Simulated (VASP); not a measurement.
# ScIr (Pm-3m) in VASP: single point with PBEsol

Aim: the single point of ScIr with PBEsol.

All numbers are computed with VASP 6.6.1; they aren't measurements. Logs are shortened: lines on timing, memory, paths and dates and some standing lists are left out, and cuts for length are marked.

## Step 1: The cell of the first run

The structure is cubic, space group Pm-3m (No. 221). Conventional cell: a = 3.206 Å, b = 3.206 Å, c = 3.206 Å, α = 90.00°, β = 90.00°, γ = 90.00°. Within 3.7 Å of Sc (site symmetry m-3m) lie 8 Ir at 2.78 Å and 6 Sc at 3.21 Å. Within 3.7 Å of Ir (site symmetry m-3m) lie 8 Sc at 2.78 Å and 6 Ir at 3.21 Å.

## Step 2: Single point, PBEsol

File INCAR:

```
SYSTEM = ScIr
PREC = Accurate
ENCUT = 500
EDIFF = 1E-6
ISMEAR = 0
SIGMA = 0.1
LREAL = .False.
LASPH = .True.
NELM = 120
ALGO = Normal
ISIF = 2
LWAVE = .False.
LCHARG = .True.
GGA = PS
LELF = .True.
LVHAR = .True.
NBANDS = 17
GGA_COMPAT = .False.
```

File KPOINTS:

```
regular mesh
0
Gamma
  7 7 7
  0 0 0
```

File POSCAR:

```
ScIr
1.0
    3.2060000000      0.0000000000      0.0000000000
    0.0000000000      3.2060000000      0.0000000000
    0.0000000000      0.0000000000      3.2060000000
Sc Ir
1 1
Direct
    0.5000000000      0.5000000000      0.5000000000
    0.0000000000      0.0000000000      0.0000000000
```

Potentials or basis: VASP PAW PBE potentials, release 64 (Sc_sv, Ir).

The run is started by

```sh
$ cat potpaw_PBE.64/Sc_sv/POTCAR potpaw_PBE.64/Ir/POTCAR > POTCAR
$ mpirun -np 1 vasp_std > vasp.out
```

OUTCAR:

```text
SYSTEM = ScIr
   PREC = Accurate
   ENCUT = 500
   EDIFF = 1E-6
   ISMEAR = 0
   LREAL = .False.
   LASPH = .True.
   NELM = 120
   ISIF = 2
   GGA = PS

 ion  position               nearest neighbor table
   1  0.500  0.500  0.500-   2 2.78   2 2.78   2 2.78   2 2.78   2 2.78   2 2.78   2 2.78   2 2.78

   2  0.000  0.000  0.000-   1 2.78   1 2.78   1 2.78   1 2.78   1 2.78   1 2.78   1 2.78   1 2.78

  LATTYP: Found a simple cubic cell.
 ALAT       =     3.2060000000

  Lattice vectors:

 A1 = (   3.2060000000,   0.0000000000,   0.0000000000)
 A2 = (   0.0000000000,   3.2060000000,   0.0000000000)
 A3 = (   0.0000000000,   0.0000000000,   3.2060000000)

Analysis of symmetry for initial positions (statically):
=====================================================================
 Subroutine PRICEL returns:
 Original cell was already a primitive cell.

 Routine SETGRP: Setting up the symmetry group for a
 simple cubic supercell.

 Subroutine GETGRP returns: Found 48 space group operations
 (whereof 48 operations were pure point group operations)
 out of a pool of 48 trial point group operations.

The static configuration has the point symmetry O_h .

Analysis of symmetry for dynamics (positions and initial velocities):
=====================================================================
 Subroutine PRICEL returns:
 Original cell was already a primitive cell.

 Routine SETGRP: Setting up the symmetry group for a
 simple cubic supercell.

 Subroutine GETGRP returns: Found 48 space group operations
 (whereof 48 operations were pure point group operations)
 out of a pool of 48 trial point group operations.

The dynamic configuration has the point symmetry O_h .

 Subroutine INISYM returns: Found 48 space group operations
 (whereof 48 operations are pure point group operations),
 and found     1 'primitive' translations

----------------------------------------------------------------------------------------

                                     Primitive cell

  volume of cell :      32.9527

  direct lattice vectors                    reciprocal lattice vectors
     3.206000000  0.000000000  0.000000000     0.311915159  0.000000000  0.000000000
     0.000000000  3.206000000  0.000000000     0.000000000  0.311915159  0.000000000
     0.000000000  0.000000000  3.206000000     0.000000000  0.000000000  0.311915159

  length of vectors
     3.206000000  3.206000000  3.206000000     0.311915159  0.311915159  0.311915159

  position of ions in fractional coordinates (direct lattice)
     0.500000000  0.500000000  0.500000000
     0.000000000  0.000000000  0.000000000

  ion indices of the primitive-cell ions
   primitive index   ion index
                 1           1
                 2           2

----------------------------------------------------------------------------------------

 KPOINTS: regular mesh

Automatic generation of k-mesh.
 Grid dimensions read from file:
 generate k-points for:    7    7    7

 Generating k-lattice:

  Cartesian coordinates                     Fractional coordinates (reciprocal lattice)
     0.044559308  0.000000000  0.000000000     0.142857143  0.000000000  0.000000000
     0.000000000  0.044559308  0.000000000     0.000000000  0.142857143  0.000000000
     0.000000000  0.000000000  0.044559308     0.000000000  0.000000000  0.142857143

  Length of vectors
     0.044559308  0.044559308  0.044559308

  Shift w.r.t. Gamma in fractional coordinates (k-lattice)
     0.000000000  0.000000000  0.000000000

 Subroutine IBZKPT returns following result:
 ===========================================

 Found     20 irreducible k-points:

 Following reciprocal coordinates:
            Coordinates               Weight
  0.000000  0.000000  0.000000      1.000000
  0.142857  0.000000  0.000000      6.000000
  0.285714  0.000000  0.000000      6.000000
  0.428571  0.000000  0.000000      6.000000
  0.142857  0.142857  0.000000     12.000000
  0.285714  0.142857  0.000000     24.000000
[... 12 lines left out ...]
  0.428571  0.428571  0.285714     24.000000
  0.428571  0.428571  0.428571      8.000000
   k-points           NKPTS =     20   k-points in BZ     NKDIM =     20   number of bands    NBANDS=     17
   number of dos      NEDOS =    301   number of ions     NIONS =      2
   total plane-waves  NPLWV =  13824
   dimension x,y,z NGX =    24 NGY =   24 NGZ =   24
   dimension x,y,z NGXF=    48 NGYF=   48 NGZF=   48
   ions per type =               1   1
   NGX,Y,Z   is equivalent  to a cutoff of  12.45, 12.45, 12.45 a.u.
   NGXF,Y,Z  is equivalent  to a cutoff of  24.89, 24.89, 24.89 a.u.
 SYSTEM =  ScIr
   PREC   = accura    normal or accurate (medium, high low for compatibility)
   ISTART =      0    job   : 0-new  1-cont  2-samecut
   ICHARG =      2    charge: 1-file 2-atom 10-const
   ISPIN  =      1    spin polarized calculation?
   LNONCOLLINEAR =      F non collinear calculations
   LSORBIT =      F    spin-orbit coupling
   LASPH  =      T    aspherical Exc in radial PAW
   ENCUT  =  500.0 eV  36.75 Ry    6.06 a.u.   5.85  5.85  5.85*2*pi/ulx,y,z
   NELM   =    120;   NELMIN=  2; NELMDL= -5     # of ELM steps
   EDIFF  = 0.1E-05   stopping-criterion for ELM
   LREAL  =      F    real-space projection
   EDIFFG = 0.1E-04   stopping-criterion for IOM
   NSW    =      0    number of steps for IOM
   IBRION =     -1    ionic relax: 0-MD 1-quasi-New 2-CG
   NFREE  =      0    steps in history (QN), initial steepest desc. (CG)
   ISIF   =      2    stress and relaxation
   ISYM   =      2    0-nonsym 1-usesym 2-fastsym
   POTIM  = 0.5000    time-step for ionic-motion
   TEBEG  =    0.0;   TEEND  =   0.0 temperature during run
   PSTRESS=    0.0 pullay stress
   NELECT =      20.0000    total number of electrons
   NUPDOWN=      -1.0000    fix difference up-down
   EMIN   =  10.00;   EMAX   =-10.00  energy-range for DOS
   EFERMI =   0.00;   METHOD = LEGACY
   ISMEAR =     0;   SIGMA  =   0.10  broadening in eV -4-tet -1-fermi 0-gaus
   EFERMI_NEDOS =   21; number of points for ismear=-14 and -15
   IALGO  =     38    algorithm
   IMIX   =      4    mixing-type and parameters
     AMIX     =   0.40;   BMIX     =  1.00
     AMIX_MAG =   1.60;   BMIX_MAG =  1.00
  volume/ion in A,a.u.               =      16.48       111.19
  Fermi-wavevector in a.u.,A,eV,Ry     =   1.386079  2.619309 26.139716  1.921215
  Thomas-Fermi vector in A             =   2.510429
   LORBIT       =      0    0 simple, 1 ext, 2 COOP (PROOUT), +10 PAW based schemes
   GGA     = PS    functional components
   LHFCALC =     F    Hartree Fock is set to
   AEXX    =    0.0000 exact exchange contribution
   IVDW    =     0    specifies the selected vdW correction
   LEPSILON=     F    determine dielectric tensor
   LRPA    =     F    only Hartree local field effects (RPA)
 non-spin polarized calculation
 Gauss-broadening in eV      SIGMA  =   0.10
  energy-cutoff  :      500.00
  volume of cell :       32.95
 maximum number of plane-waves:       861
 NGX is ok and might be reduce to    24
   NGX = 11   NGY = 11   NGZ = 11

 number of electron      20.0000008 magnetization

 Free energy of the ion-electron system (eV)
  ---------------------------------------------------
  ext. energy  EPLUGINS =         0.00000000
  ---------------------------------------------------
  free energy    TOTEN  =       -18.52584385 eV

  energy without entropy =      -18.52584385  energy(sigma->0) =      -18.52584385

 E-fermi :   7.0482     XC(G=0): -12.4834

 val. band max:        6.6497976314   @ k =   0.4286   0.4286   0.0000
 cond. band min:       7.4396204340   @ k =   0.4286   0.0000   0.0000
 fundamental gap:      0.7898228026
 Fermi energy:         7.0481839761

 k-point     1 :       0.0000    0.0000    0.0000
  band No.  band energies     occupation
      1     -41.8134      2.00000
      2     -20.4374      2.00000
      3     -20.4374      2.00000
      4     -20.4374      2.00000
      5      -0.8224      2.00000
      6       2.2361      2.00000
[... 9 lines left out ...]
     16      15.3835      0.00000
     17      15.3835      0.00000

 k-point     2 :       0.1429    0.0000    0.0000
  band No.  band energies     occupation
      1     -41.8075      2.00000
      2     -20.4976      2.00000
      3     -20.4351      2.00000
      4     -20.4351      2.00000
      5      -0.4214      2.00000
      6       2.3991      2.00000
[... 9 lines left out ...]
     16      14.0590      0.00000
     17      16.6687      0.00000

 k-point     3 :       0.2857    0.0000    0.0000
  band No.  band energies     occupation
      1     -41.7941      2.00000
      2     -20.6307      2.00000
      3     -20.4300      2.00000
      4     -20.4300      2.00000
      5       0.6349      2.00000
      6       2.8275      2.00000
[... 9 lines left out ...]
     16      12.2509      0.00000
     17      19.2042      0.00000

 k-point     4 :       0.4286    0.0000    0.0000
  band No.  band energies     occupation
      1     -41.7834      2.00000
      2     -20.7351      2.00000
      3     -20.4259      2.00000
      4     -20.4259      2.00000
      5       1.7432      2.00000
      6       3.2731      2.00000
[... 9 lines left out ...]
     16      11.9622      0.00000
     17      21.9104      0.00000
[... 263 lines left out ...]
      1     -41.7530      2.00000
      2     -20.6756      2.00000
      3     -20.5788      2.00000
      4     -20.5691      2.00000
      5       3.1319      2.00000
      6       3.5576      2.00000
[... 9 lines left out ...]
     16      14.0356      0.00000
     17      15.3640      0.00000

 k-point    19 :       0.4286    0.4286    0.2857
  band No.  band energies     occupation
      1     -41.7442      2.00000
      2     -20.6656      2.00000
      3     -20.6649      2.00000
      4     -20.5676      2.00000
      5       3.0775      2.00000
      6       3.6449      2.00000
[... 9 lines left out ...]
     16      14.0423      0.00000
     17      14.5568      0.00000

 k-point    20 :       0.4286    0.4286    0.4286
  band No.  band energies     occupation
      1     -41.7350      2.00000
      2     -20.6625      2.00000
      3     -20.6625      2.00000
      4     -20.6597      2.00000
      5       3.4076      2.00000
      6       3.5873      2.00000
[... 9 lines left out ...]
     16      15.3237      0.00000
     17      16.4942      0.00000

------------------------ aborting loop because EDIFF is reached ----------------------------------------

  FORCE on cell =-STRESS in cart. coord.  units (eV):
  Direction    XX          YY          ZZ          XY          YZ          ZX
  --------------------------------------------------------------------------------------
  -------------------------------------------------------------------------------------
  Total       -0.5361993     -0.5361993     -0.5361993      0.0000000      0.0000000     -0.0000000
  in kB      -26.0703155    -26.0703155    -26.0703155      0.0000000      0.0000000     -0.0000000
  external PRESSURE =     -26.0703155 kB  Pullay stress =       0.0000000 kB

 VOLUME and BASIS-vectors are now :
 -----------------------------------------------------------------------------
  energy-cutoff  :      500.00
  volume of cell :       32.95
      direct lattice vectors                 reciprocal lattice vectors
     3.206000000  0.000000000  0.000000000     0.311915159  0.000000000  0.000000000
     0.000000000  3.206000000  0.000000000     0.000000000  0.311915159  0.000000000
     0.000000000  0.000000000  3.206000000     0.000000000  0.000000000  0.311915159

 POSITION                                       TOTAL-FORCE (eV/Angst)
 -----------------------------------------------------------------------------------
      1.60300      1.60300      1.60300         0.000000      0.000000      0.000000
      0.00000      0.00000      0.00000         0.000000      0.000000      0.000000
 -----------------------------------------------------------------------------------
    total drift:                                0.000000      0.000000     -0.000000

  FREE ENERGIE OF THE ION-ELECTRON SYSTEM (eV)
  ---------------------------------------------------
  free  energy   TOTEN  =       -18.5258438541 eV

  energy  without entropy=      -18.5258438536  energy(sigma->0) =      -18.52584385
```

It took 9.9 s on 1 thread of AMD EPYC 7R13 (Zen 3), shared host; peak memory 0.11 GiB.

Results:

* Free energy: -18.5258 eV
* Pressure: -2.6 GPa
* Band gap on the k mesh: 0.79 eV (least direct gap 1.52 eV)

Caveat: the PAW data sets were made with another functional, which shifts forces and pressure a little; spin-orbit coupling is left out, which moves the levels of the heavy elements; an odd mesh through Γ misses points on the zone boundary, where band edges can lie.
